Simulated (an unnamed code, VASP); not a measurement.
**Cross-check of CuO (Tenorite) between VASP and the unnamed code**

Aim: how closely do two programs agree when they are given the same cell, functional and k mesh?

Calculated with the unnamed code; plane waves, with VASP 6.6.1 beside it; band structure at LDA.

### 1. Set-up

It takes space group C2/c (No. 15, monoclinic). Conventional cell: a = 4.684 Å, b = 3.423 Å, c = 5.129 Å, α = 90.00°, β = 99.54°, γ = 90.00°. Nearest to Cu lie 4 O at 1.90 to 1.99 Å. Nearest to O lie 4 Cu at 1.90 to 1.99 Å. Farther neighbours and most contacts between anions are not listed.

As a file:

```xyz
4
Lattice="2.3418 -1.7113 0.0000 2.3418 1.7113 0.0000 -0.8500 0.0000 5.0579" Properties=species:S:1:pos:R:3 pbc="T T T"
Cu    0.7459   -0.8557    2.5289
Cu    1.1709    0.8557    0.0000
O     1.7043    0.1927    3.7934
O     2.1293   -0.1927    1.2645
```

### 2. VASP: band structure, LDA

Levels along a path test the potential and the projectors away from the mesh points.

Lines of VASP's logs that name or quote its potential files are left out.

Input file INCAR:

```
SYSTEM = CuO
PREC = Accurate
ENCUT = 440
EDIFF = 1E-08
NELM = 100
ISMEAR = 0
SIGMA = 0.01
LREAL = .FALSE.
ALGO = Normal
GGA = CA
NBANDS = 23
LASPH = .TRUE.
LORBIT = 11
LWAVE = .TRUE.
LCHARG = .FALSE.
KPAR = 8
```

Input file POSCAR:

```
CuO
1.0
    2.3418500000     -1.7113000000      0.0000000000
    2.3418500000      1.7113000000      0.0000000000
   -0.8500274268      0.0000000000      5.0578693947
Cu O
2 2
Direct
    0.5000000000      0.0000000000      0.5000000000
    0.0000000000      0.5000000000      0.0000000000
    0.4436980452      0.5563019548      0.7500000000
    0.5563019548      0.4436980452      0.2500000000
```

Input file KPOINTS:

```
Automatic mesh
0
Gamma
8 8 6
0 0 0
```

Input file KPOINTS_OPT:

```
Line mode
12
Line-mode
Reciprocal
  0.00000000   0.00000000   0.00000000 GAMMA
 -0.50000000  -0.50000000   0.00000000 Y

 -0.50000000  -0.50000000   0.00000000 Y
 -0.52478477  -0.52478477   0.32750988 F

 -0.52478477  -0.52478477   0.32750988 F
 -0.50000000  -0.50000000   0.50000000 L

 -0.50000000  -0.50000000   0.50000000 L
 -0.63350759  -0.36649241   0.50000000 I

 -0.36649241   0.36649241   0.50000000 I1
  0.00000000   0.00000000   0.50000000 Z

  0.00000000   0.00000000   0.50000000 Z
 -0.47521523  -0.47521523   0.67249012 F1

 -0.50000000  -0.50000000   0.00000000 Y
 -0.61273163  -0.38726837   0.00000000 X1

 -0.38726837   0.38726837   0.00000000 X
  0.00000000   0.00000000   0.00000000 GAMMA

  0.00000000   0.00000000   0.00000000 GAMMA
 -0.50000000   0.00000000   0.00000000 N

 -0.50000000   0.00000000   0.50000000 M
  0.00000000   0.00000000   0.00000000 GAMMA
```

The projector-augmented-wave data sets are Cu_GW and O_GW (LDA family, release 64).

On the command line:

```console
> mpirun -np 8 vasp_std
```

Numbers of over 12 decimals in the logs are rounded to 6 here.

The program printed:

```text
[banner, memory and clock lines left out]
running    8 mpi-ranks, on    1 nodes
 distrk:  each k-point on    1 cores,    8 groups
 distr:  one band on    1 cores,    1 groups

 POSCAR found type information on POSCAR CuO
 POSCAR found :  2 types and       4 ions
|                                                                             |
|           W    W    AA    RRRRR   N    N  II  N    N   GGGG   !!!           |
|           W    W   A  A   R    R  NN   N  II  NN   N  G    G  !!!           |
|           W    W  A    A  R    R  N N  N  II  N N  N  G       !!!           |
|           W WW W  AAAAAA  RRRRR   N  N N  II  N  N N  G  GGG   !            |
|           WW  WW  A    A  R   R   N   NN  II  N   NN  G    G                |
|           W    W  A    A  R    R  N    N  II  N    N   GGGG   !!!           |
|                                                                             |
|     For optimal performance we recommend to set                             |
|       NCORE = 2 up to number-of-cores-per-socket                            |
|     NCORE specifies how many cores store one orbital (NPAR=cpu/NCORE).      |
|     This setting can greatly improve the performance of VASP for DFT.       |
|     The default, NCORE=1 might be grossly inefficient on modern             |
|     multi-core architectures or massively parallel machines. Do your        |
|     Unfortunately you need to use the default for GW and RPA                |
|     calculations (for HF NCORE is supported but not extensively tested      |
|     yet).                                                                   |
|                                                                             |

 LDA part: xc-table for (Slater(with rela. corr.)+CA(PZ))
 , standard interpolation
 POSCAR, INCAR and KPOINTS ok, starting setup
 FFT: planning ... GRIDC
 FFT: planning ... GRID_SOFT
 FFT: planning ... GRID
 WAVECAR not read
 entering main loop
       N       E                     dE             d eps       ncg     rms          rms(c)
DAV:   1     0.350800683590E+03    0.35080E+03   -0.16989E+04  5300   0.151E+03
DAV:   2    -0.176550926345E+01   -0.35257E+03   -0.33009E+03  5818   0.536E+02
DAV:   3    -0.282743367069E+02   -0.26509E+02   -0.25534E+02  6613   0.162E+02
DAV:   4    -0.292583020625E+02   -0.98397E+00   -0.98197E+00  7239   0.373E+01
DAV:   5    -0.292808647544E+02   -0.22563E-01   -0.22558E-01  6917   0.463E+00    0.200E+01
DAV:   6    -0.272708433118E+02    0.20100E+01   -0.48139E+01  7151   0.133E+02    0.423E+01
DAV:   7    -0.236981500438E+02    0.35727E+01   -0.75351E+00  5616   0.749E+01    0.145E+01
DAV:   8    -0.233201625004E+02    0.37799E+00   -0.29621E+00  8412   0.339E+01    0.504E+00
DAV:   9    -0.232814106185E+02    0.38752E-01   -0.20698E-01  7268   0.691E+00    0.766E-01
DAV:  10    -0.232821492130E+02   -0.73859E-03   -0.15318E-02  6571   0.167E+00    0.451E-01
DAV:  11    -0.232818084408E+02    0.34077E-03   -0.18685E-03  6948   0.758E-01    0.294E-01
DAV:  12    -0.232817415549E+02    0.66886E-04   -0.30902E-04  6588   0.457E-01    0.157E-01
DAV:  13    -0.232816720602E+02    0.69495E-04   -0.13020E-04  7945   0.239E-01    0.344E-02
DAV:  14    -0.232816736901E+02   -0.16298E-05   -0.26696E-05  5752   0.579E-02    0.305E-02
DAV:  15    -0.232816735184E+02    0.17167E-06   -0.89505E-07  7848   0.139E-02    0.131E-02
DAV:  16    -0.232816733834E+02    0.13494E-06   -0.51268E-07  8375   0.962E-03    0.309E-03
DAV:  17    -0.232816733799E+02    0.35748E-08   -0.28398E-08  5073   0.242E-03
   1 F= -.23281673E+02 E0= -.23281512E+02  d E =-.323597E-03
 Start KPOINTS_OPT (optional k-point list driver)
k-point batch [1-114\120]
       N       E                     dE             ncg
DAV:   1     0.365637552738E+05   -0.86851E+05     5268
DAV:   2    -0.157544554977E+04   -0.38139E+05     5874
DAV:   3    -0.424156072406E+04   -0.26661E+04     6642
DAV:   4    -0.433233311338E+04   -0.90772E+02     7238
DAV:   5    -0.433401605361E+04   -0.16829E+01     6723
DAV:   6    -0.433410756058E+04   -0.91507E-01     7683
DAV:   7    -0.433410807962E+04   -0.51905E-03     6780
DAV:   8    -0.433410808991E+04   -0.10287E-04     7718
DAV:   9    -0.433410808998E+04   -0.75505E-07     5104
DAV:  10    -0.433410808999E+04   -0.71150E-08     4400
k-point batch [115-120\120]
       N       E                     dE             ncg
DAV:   1     0.122414086349E+06    0.10922E+04      276
DAV:   2     0.120296810257E+06   -0.21173E+04      326
DAV:   3     0.120160574015E+06   -0.13624E+03      325
DAV:   4     0.120156779392E+06   -0.37946E+01      380
DAV:   5     0.120156695285E+06   -0.84107E-01      333
DAV:   6     0.120156690119E+06   -0.51663E-02      434
DAV:   7     0.120156690096E+06   -0.23239E-04      333
DAV:   8     0.120156690095E+06   -0.41840E-06      403
DAV:   9     0.120156690095E+06   -0.34488E-08      247
 writing wavefunctions
```

Parts of OUTCAR (step 2):

```text
ion  position               nearest neighbor table
   1  0.500  0.000  0.500-   3 1.90   4 1.90   4 1.99   3 1.99
   2  0.000  0.500  0.000-   4 1.90   3 1.90   4 1.99   3 1.99
   3  0.444  0.556  0.750-   2 1.90   1 1.90   2 1.99   1 1.99
   4  0.556  0.444  0.250-   1 1.90   2 1.90   2 1.99   1 1.99

  LATTYP: Found a base centered monoclinic cell.
 ALAT       =     4.6837000000
 B/A-ratio  =     0.7307470589
 C/A-ratio  =     1.0950317057
 COS(beta)  =    -0.1657361228

 Subroutine GETGRP returns: Found  4 space group operations
 (whereof  2 operations were pure point group operations)

The static configuration has the point symmetry S_2 .
 The point group associated with its full space group is C_2h.

 Found    114 irreducible k-points:

   k-points           NKPTS =    114   k-points in BZ     NKDIM =    114   number of bands    NBANDS=     23

   dimension x,y,z NGX =    20 NGY =   20 NGZ =   36
   dimension x,y,z NGXF=    40 NGYF=   40 NGZF=   72

   ENCUT  =  440.0 eV  32.34 Ry    5.69 a.u.   4.96  4.96  8.77*2*pi/ulx,y,z

   NELECT =      34.0000    total number of electrons

 k-points in reciprocal lattice and weights: Automatic mesh
   0.00000000  0.00000000  0.00000000       0.003
   0.12500000 -0.00000000 -0.00000000       0.010
   0.25000000 -0.00000000 -0.00000000       0.010
   0.37500000 -0.00000000  0.00000000       0.010
   0.50000000 -0.00000000 -0.00000000       0.005
   0.12500000  0.12500000 -0.00000000       0.005
   0.25000000  0.12500000  0.00000000       0.010
   0.37500000  0.12500000 -0.00000000       0.010
   0.50000000  0.12500000  0.00000000       0.010
[...]
-0.37500000  0.37500000  0.50000000       0.005
   0.50000000  0.50000000  0.50000000       0.003

 average (electrostatic) potential at core
       1 -55.9694       2 -55.9694       3 -72.8972       4 -72.8972

 E-fermi :   4.1208

 k-point     1 :       0.0000    0.0000    0.0000
  band No.  band energies     occupation
    ...
     12       1.4905      2.00000
     13       1.6319      2.00000
     14       1.7829      2.00000
     15       1.8751      2.00000
     16       2.4022      2.00000
     17       4.3341      0.00000
     18       5.0710      0.00000
     19       5.9240      0.00000
     20      10.1757      0.00000
     21      12.0996      0.00000
    ...

 k-point     2 :       0.1250   -0.0000   -0.0000
  band No.  band energies     occupation
    ...
     12       1.6762      2.00000
     13       1.8093      2.00000
     14       1.9165      2.00000
     15       1.9485      2.00000
     16       2.4193      2.00000
     17       4.2024      0.00000
     18       4.9322      0.00000
     19       6.4781      0.00000
     20      10.8329      0.00000
     21      11.6814      0.00000
    ...

 k-point     3 :       0.2500   -0.0000   -0.0000
  band No.  band energies     occupation
    ...
     13       1.8358      2.00000
     14       2.1965      2.00000
     15       2.2358      2.00000
     16       2.4506      2.00000
     17       4.0626      2.00000
     18       4.7270      0.00000
     19       7.7083      0.00000
     20      10.5568      0.00000
     21      12.2885      0.00000
     22      13.9948      0.00000
    ...

  Total       -3.3533615     -1.6173807     -3.0754834      0.0000000      0.0000000      0.7573863
  in kB     -132.5281477    -63.9204782   -121.5461312      0.0000000      0.0000000     29.9326521
  external PRESSURE =    -105.9982524 kB  Pullay stress =       0.0000000 kB

  energy-cutoff  :      440.00
  volume of cell :       40.54
      direct lattice vectors                 reciprocal lattice vectors
     2.341850000 -1.711300000  0.000000000     0.213506416 -0.292175539  0.035881968
     2.341850000  1.711300000  0.000000000     0.213506416  0.292175539  0.035881968
    -0.850027427  0.000000000  5.057869395     0.000000000  0.000000000  0.197711709

 POSITION                                       TOTAL-FORCE (eV/Angst)
 -----------------------------------------------------------------------------------
      0.74591     -0.85565      2.52893        -0.000000      0.000000      0.000000
      1.17092      0.85565      0.00000        -0.000000      0.000000      0.000000
      1.70433      0.19270      3.79340        -0.000000     -0.028175      0.000000
      2.12934     -0.19270      1.26447         0.000000      0.028175      0.000000
 -----------------------------------------------------------------------------------
    total drift:                                0.000000      0.000000      0.000000

  FREE ENERGIE OF THE ION-ELECTRON SYSTEM (eV)
  ---------------------------------------------------
  free  energy   TOTEN  =       -23.2816733799 eV

  energy  without entropy=      -23.2813497825  energy(sigma->0) =      -23.28151158

 total charge
# of ion       s       p       d       f       tot
--------------------------------------------------
    1        0.394   0.404   9.051   0.024   9.872
    2        0.394   0.404   9.051   0.024   9.872
    3        1.553   3.332   0.000   0.000   4.885
    4        1.553   3.332   0.000   0.000   4.885
--------------------------------------------------
tot          3.893   7.473  18.102   0.048  29.515

[... 3 further parts left out ...]
```

The run ends at a pressure of -10.60 GPa, with forces up to 0.028 eV/Å.

(Part 1 of 2 ends here.)

[Lines on the potential files, build, host, timing and source positions are cut from VASP's logs without a mark.]

[Logs are printed without paths, hosts, clocks, repeated set-up lines and the standing remarks that a program may print on its own settings, such as how far it seeks lower states.]

[Hosts, paths, dates, database ids (printed as entryN), source tags and the programs' standing remarks are cut or masked in the printed files.]
